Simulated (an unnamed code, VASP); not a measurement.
**SnO2 in two plane-wave programs**

One calculation is typed for both programs; each brings its own data sets. How far apart do they land? The cell is taken from a series of runs on this material, whose earlier steps may have relaxed, scaled, displaced or heated it; both programs get it as it stands.

Main program and level: unnamed code; plane waves, with VASP 6.6.1 beside it; LDA.

## Step 1: The structure

It takes space group Pnnm (No. 58, orthorhombic). The conventional cell has a = 4.788 Å, b = 4.867 Å, c = 3.241 Å, α = 90.00°, β = 90.00°, γ = 90.00°. Nearest to Sn lie 6 O at 2.09 to 2.10 Å. Nearest to O lie 3 Sn at 2.09 to 2.10 Å. Farther neighbours and most contacts between anions are not listed.

## Step 2: unnamed code: G0W0 gap, LDA

The unnamed code runs on its default PAW (the set named soft_2) files.

Quasiparticle shifts depend on high empty states and on the cores, so they are the hardest test of two PAW sets.

File input.yaml:

```yaml
crystal:
  lattice:
    - [4.788004, 0.0, 0.0]
    - [0.0, 4.866582, 0.0]
    - [0.0, 0.0, 3.240898]
  atoms:
    - { symbol: Sn, position: [0.5, 0.5, 0.5] }
    - { symbol: Sn, position: [0.0, 0.0, 0.0] }
    - { symbol: O, position: [0.291855, 0.321042, 0.0] }
    - { symbol: O, position: [0.791855, 0.178958, 0.5] }
    - { symbol: O, position: [0.208145, 0.821042, 0.5] }
    - { symbol: O, position: [0.708145, 0.678958, 0.0] }
kpoints:
  mp_grid: { grid: [4, 4, 4] }
hamiltonian:
  xc: lda
scf:
  occupations: { method: fixed }
gw:
  n_empty_bands: 485
  ecut_chi: 200.0
  qp_bands: [v2, c2]
  qp_kpoints: band_edges
  screening: { model: contour_deformation }
```

Numbers of over 12 decimals in the logs are rounded to 6 here.

Output:

```text
GPUs: using 1 of 1 available (devices: 1).
Engine: dft, x86_64-unknown-linux-gnu
Pseudopotentials: kind: paw
Pseudopotential: Sn, paw, valence charge 14, recommended cutoff 420 eV (normal), Sn.paw
Pseudopotential: O, paw, valence charge 6, recommended cutoff 420 eV (normal), O.paw
Functional definition: SPW92
  exchange = slater_x
  correlation = pw_c
device memory: the entry about to start is reckoned to put 1.0 GiB on a device that reports 55.9 GiB free (of which the cap on the GPU budget leaves the run 24.0 GiB)
GPU FFT provider: cuFFT
GPU libraries: cuBLAS 13.8.2, cuFFT 12.4.0, cuSOLVER 12.3.4
Crystal: 6 atoms, lattice volume = 75.517 Å³
Basis set: ecut = 420 eV, 1479 PW (Γ)
Bands: 32, of which v1, the nominal top of the filled ones, is band 26 counted from 1 (25 counted from 0)
Symmetry: 8 space group operations
Space group: Pnnm (ITA 58), of the structure as read, at distance tolerance 4.2e-5 Å
k-points: 27 of 64
Non-local potential: Sn, projectors of the file, l = 0: 2, l = 1: 2, l = 2: 2, l = 3: 2
Non-local potential: O, projectors of the file, l = 0: 2, l = 1: 2, l = 2: 1
PAW form: soft (Blöchl's): semilocal exchange-correlation on the pseudo side does not see the compensation charge
PAW frozen core: Sn, regenerated for the run's functional, and the local potential with it (the file was generated under x = pbe(κ = 0.804, μ = 0.219515), c = pbe(β = 0.066725))
PAW frozen core: O, regenerated for the run's functional, and the local potential with it (the file was generated under x = pbe(κ = 0.804, μ = 0.219515), c = pbe(β = 0.066725))
PAW one-centre angular grid: Sn, 590 points (default); XC on 64 Gauss nodes
PAW one-centre angular grid: O, 110 points (default); XC on 64 Gauss nodes
Initial density: superposition of atomic densities (neutral atoms: chi_scale 0, normalization atom), corrected by the library's trained network
Initial wavefunctions: pseudopotential atomic-orbital guess
GPU buffer pool allocated for 31104 grid points (all kernels)
GPU transforms: local potential and band sums: pruned to the plane-wave sphere, on 36×36×24
Functional: x = slater, c = lda
SCF iter   1: F=—  HF=-13980.244868 eV  |F-HF|=—  |Δ(HF+E_count)|=         —  Δρ=1.92e-2  dr2=2.38e-1  ethr=1.77e-3  ⟨swp⟩=4.0  Hψ=3384  notcnv=0  defer=108
preconditioner: auto → Resta (q_TF=auto, 2.564 Å⁻¹)  ε∞=3.7  [insulator: Δε(μ)=0.560 eV  Ē_g=18.879 eV  n_scr=18 (ndim 8)  ℏωp=30.8 eV  f_vac=0.031  ε∞_Penn≈3.7]
SCF iter   2: F=—  HF=-13980.178173 eV  |F-HF|=—  |Δ(HF+E_count)|=   6.67e-2  Δρ=4.94e-3  dr2=6.92e-3  ethr=4.57e-4  ⟨swp⟩=2.1  Hψ=1364  notcnv=0  defer=108
SCF iter   3: F=—  HF=-13980.175813 eV  |F-HF|=—  |Δ(HF+E_count)|=   2.36e-3  Δρ=2.15e-3  dr2=1.89e-3  ethr=1.33e-5  ⟨swp⟩=2.0  Hψ=1556  notcnv=0  defer=108
SCF iter   4: F=—  HF=-13980.175196 eV  |F-HF|=—  |Δ(HF+E_count)|=   6.17e-4  Δρ=3.72e-4  dr2=8.85e-5  ethr=3.63e-6  ⟨swp⟩=3.0  Hψ=1405  notcnv=0  defer=108
SCF iter   5: F=—  HF=-13980.175191 eV  |F-HF|=—  |Δ(HF+E_count)|=   4.99e-6  Δρ=8.26e-5  dr2=4.36e-6  ethr=1.70e-7  ⟨swp⟩=2.3  Hψ=1128  notcnv=0  defer=54
SCF iter   6: F=—  HF=-13980.175191 eV  |F-HF|=—  |Δ(HF+E_count)|=   7.45e-7  Δρ=1.48e-5  dr2=1.25e-7  ethr=8.38e-9  ⟨swp⟩=2.4  Hψ=1210  notcnv=0  defer=54
SCF iter   7: F=-13980.175191 eV  HF=-13980.175191 eV  |F-HF|=5.48e-10  |Δ(HF+E_count)|=   1.93e-8  Δρ=1.81e-6  dr2=3.10e-9  ethr=1.92e-10  ⟨swp⟩=8.7  Hψ=3255  notcnv=0
SCF 1 converged in 7 iterations: F = -13980.175191 eV  dr2 = 3.10e-9
  greatest PAW one-centre occupation: 0.997 electrons in one spin orbital (limit 2), on the Sn atom at site 0 (counted from 0), in its partial waves of l = 2
device memory: the entry about to start is reckoned to put 1.1 GiB (of the 1.2 GiB reckoned in all, the device holds 0.1 GiB already) on a device that reports 55.9 GiB free (of which the cap on the GPU budget leaves the run 23.9 GiB)
NSCF: frozen V_eff on 27 k-points, pencils in batches of 32, up to order 128
the band table was solved once the SCF had ended and its energy, with any forces and stress, was formed, with the checks that follow a solve (3441 applications of the Hamiltonian). They found nothing against the state; the energy, forces and stress were not computed again (output.eigenvalues in the input reference)
device memory: the entry about to start is reckoned to put 4.5 GiB on a device that reports 56.0 GiB free (of which the cap on the GPU budget leaves the run 24.0 GiB)
NSCF: frozen V_eff on 27 k-points
G₀W₀ screening: q 1/27
G₀W₀ screening: q 1/27 (q-point 14)
G₀W₀ screening: q 3/27 (q-point 5)
G₀W₀ screening: q 3/27 (q-point 11)
G₀W₀ screening: q 5/27 (q-point 13)
G₀W₀ screening: q 5/27 (q-point 15)
G₀W₀ screening: q 7/27 (q-point 17)
G₀W₀ screening: q 7/27 (q-point 23)
G₀W₀ screening: q 9/27 (q-point 2)
G₀W₀ screening: q 9/27 (q-point 4)
G₀W₀ screening: q 11/27 (q-point 6)
G₀W₀ screening: q 11/27 (q-point 8)
G₀W₀ screening: q 13/27 (q-point 10)
G₀W₀ screening: q 13/27 (q-point 12)
[...]
G₀W₀ screening: q 21/27 (q-point 7)
G₀W₀ screening: q 23/27 (q-point 9)
G₀W₀ screening: q 23/27 (q-point 19)
G₀W₀ screening: q 25/27 (q-point 21)
G₀W₀ screening: q 25/27
G₀W₀ screening: q 27/27
G₀W₀ self-energy: k 1/15
G₀W₀ self-energy: k 2/15
G₀W₀ self-energy: k 3/15
G₀W₀ self-energy: k 4/15
G₀W₀ self-energy: k 5/15
G₀W₀ self-energy: k 6/15
G₀W₀ self-energy: k 7/15
G₀W₀ self-energy: k 8/15
G₀W₀ self-energy: k 9/15
G₀W₀ self-energy: k 10/15
G₀W₀ self-energy: k 11/15
G₀W₀ self-energy: k 12/15
G₀W₀ self-energy: k 13/15
G₀W₀ self-energy: k 14/15
G₀W₀ self-energy: k 15/15
SCF converged after 7 iterations
Free energy (F): -13980.175191 eV
Harris-Foulkes:  -13980.175191 eV  (|F-HF|=5.48e-10)
Internal energy: -13980.175191 eV  (E = F + TS)
E sigma→0 (E₀):  -13980.175191 eV
Fermi energy:    8.252414 eV
--- Per-component energies (eV) ---
  E_band       = -171.637533
  E_kinetic    = 1073.322509
  E_local      = -2962.249154  (includes V_loc(G=0)·N_el)
  E_nonlocal   = 149.804624
  E_hartree    = 1510.365263
  E_xc         = -1039.920166
  E_vxc        = -561.710437  (∫ρ·V_xc dr)
  E_paw        = -8600.282755  (= ΣΔE_a)
  E_vpaw       = -891.546046  (= ΣTr[D̂ρ^β])
  E_aug_tail   = 0.010081  (compensation charges beyond the density's cutoff)
  E_ewald      = -4112.463075
  E_core_change = 1.237482  (= ΣΔE_core)
  E_smearing   = -0.000000  (= −TS)
  E_closure    = -0.000000  (closes the sum)
  Σ components = -13980.175191   (vs F -13980.175191, Δ=0.00e0)
--- Band table (eV; the first three rows and the last of 27) ---
  k-point 0: bands = [... 22 lower, 7.1058, 7.6275, 7.6339, 8.2524, 8.9332, 13.7710, 14.1161, 14.2683, ... 2 higher]
  k-point 1: bands = [... 22 lower, 5.7858, 7.5247, 7.5957, 7.8702, 11.4621, 14.4500, 16.1250, 16.2345, ... 2 higher]
  k-point 2: bands = [... 22 lower, 6.7942, 6.7942, 7.2090, 7.2090, 13.7035, 13.7035, 17.4409, 17.4409, ... 2 higher]
  k-point 26: bands = [... 22 lower, 7.4135, 7.4135, 7.5980, 7.5980, 12.4878, 12.4878, 16.6860, 16.6860, ... 2 higher]
--- G₀W₀: contour deformation, 8 samples at zero and on the imaginary axis and 2 off it, 64 q-points, 485 empty bands' worth ---
  eigenvalues of the whole cell's RPA ε∞ on this k-mesh (on a slab, of 1 + 4πα/V) = 5.3892, 5.8572, 5.8858; static W/v taken at q = 0 is 0.177396
  bands read: the sum over 511 bands ends inside a degenerate multiplet in 18 slots, whose members it reads at an even weight; the widest, k=2: bands 511 to 512 (counted from 1) at 1/2 each
  gw.qp_kpoints: band_edges: 15 of 27 stored k-points solved, in 1 pass; an edge of the gap read off the rows below is read off those points alone
    valence top: of the k-points left out ik 19 came nearest to being solved in a further pass, in band 26 (counted from 1, as in the quasiparticle table): it holds the edge there only if its correction is more favourable than any solved in that band by at least 0.548 eV; those differ by 0.156 eV
    conduction bottom: of the k-points left out ik 21 came nearest to being solved in a further pass, in band 27 (counted from 1, as in the quasiparticle table): it holds the edge there only if its correction is more favourable than any solved in that band by at least 3.274 eV; those differ by 0.586 eV
    ik  band        ε_KS         Σx   Σc(E_QP)       V_xc       Z   E_QP_lin       E_QP  E_QP is
     0    25      7.6339   -26.1341     4.7112   -20.7757  0.7150     6.9588     6.9866  root
     0    26      8.2524   -26.0991     4.5284   -20.9129  0.7236     7.5690     7.5946  root
     0    27      8.9332   -15.7013    -2.8534   -19.1343  0.7869     9.5223     9.5129  root
     0    28     13.7710   -12.5204    -5.0631   -18.6304  0.7526    14.8433    14.8180  root
     1    25      7.5957   -26.3448     4.8569   -20.8066  0.7131     6.8805     6.9144  root
     1    26      7.8702   -26.3022     5.1817   -20.3499  0.7102     7.0789     7.0995  root
     1    27     11.4621   -16.1030    -3.7421   -20.7431  0.7709    12.3918    12.3601  root
     1    28     14.4500   -14.2261    -5.3451   -20.7616  0.7466    15.7060    15.6404  root
     2    25      7.2090   -26.0447     5.2992   -19.9545  0.7000     6.3904     6.4181  root
     2    26      7.2090   -26.0447     5.2992   -19.9545  0.7000     6.3904     6.4181  root
     2    27     13.7035   -14.9331    -4.9827   -21.0813  0.7542    14.9308    14.8689  root
     2    28     13.7035   -14.9331    -4.9827   -21.0813  0.7542    14.9308    14.8689  root
     3    25      7.6578   -26.2303     4.7541   -20.8190  0.7145     6.9712     7.0006  root
     3    26      7.9497   -26.2221     5.0290   -20.4701  0.7134     7.1864     7.2268  root
     3    27     10.2811   -16.2774    -3.0810   -20.0615  0.7774    10.9990    10.9843  root
     3    28     13.3625   -13.4777    -4.7696   -19.2637  0.7614    14.4141    14.3790  root
     4    25      7.5374   -26.2544     4.8860   -20.6645  0.7113     6.8095     6.8335  root
     4    26      7.8371   -26.4335     5.0211   -20.6693  0.7129     7.0756     7.0940  root
     4    27     11.9168   -15.6292    -4.0437   -20.6091  0.7679    12.8958    12.8532  root
     4    28     14.1792   -14.6682    -5.2041   -21.0416  0.7402    15.3969    15.3485  root
     6    25      7.6965   -26.2592     4.8552   -20.7180  0.7131     6.9774     7.0104  root
     6    26      7.6965   -26.2592     4.8552   -20.7180  0.7131     6.9774     7.0104  root
     6    27     12.1287   -15.2474    -4.0696   -20.2482  0.7687    13.0847    13.0600  root
     6    28     12.1287   -15.2474    -4.0696   -20.2482  0.7687    13.0847    13.0600  root
[...]
22    25      7.7013   -26.3898     5.1006   -20.5438  0.7103     6.9298     6.9559  root
    22    26      7.7013   -26.3898     5.1006   -20.5438  0.7103     6.9298     6.9559  root
    22    27     12.8873   -14.8401    -4.5918   -20.4824  0.7849    14.0145    13.9378  root
    22    28     12.8873   -14.8401    -4.5918   -20.4824  0.7849    14.0145    13.9378  root
    26    25      7.5980   -26.4211     5.3219   -20.3333  0.7076     6.7890     6.8322  root
    26    26      7.5980   -26.4211     5.3219   -20.3333  0.7076     6.7890     6.8322  root
    26    27     12.4878   -13.6078    -4.5222   -19.1500  0.7808    13.5555    13.5078  root
    26    28     12.4878   -13.6078    -4.5222   -19.1500  0.7808    13.5555    13.5078  root
```

Wall time 24 s (1 × NVIDIA H100 80GB HBM3 (shared by up to 3 runs) with 3 threads of AMD EPYC 7R13 (Zen 3), shared host).

The column dr2 measures how far the density is from self-consistency, as an energy; F and HF (Harris–Foulkes) agree once it is small.

(Part 1 of 2 ends here.)

[Lines on the potential files, build, host, timing and source positions are cut from VASP's logs without a mark.]

[Logs are printed without paths, hosts, clocks, repeated set-up lines and the standing remarks that a program may print on its own settings, such as how far it seeks lower states.]

[Hosts, paths, dates, database ids (printed as entryN), source tags and the programs' standing remarks are cut or masked in the printed files.]

[VASP runs that did not converge can be left out without a line of their own.]
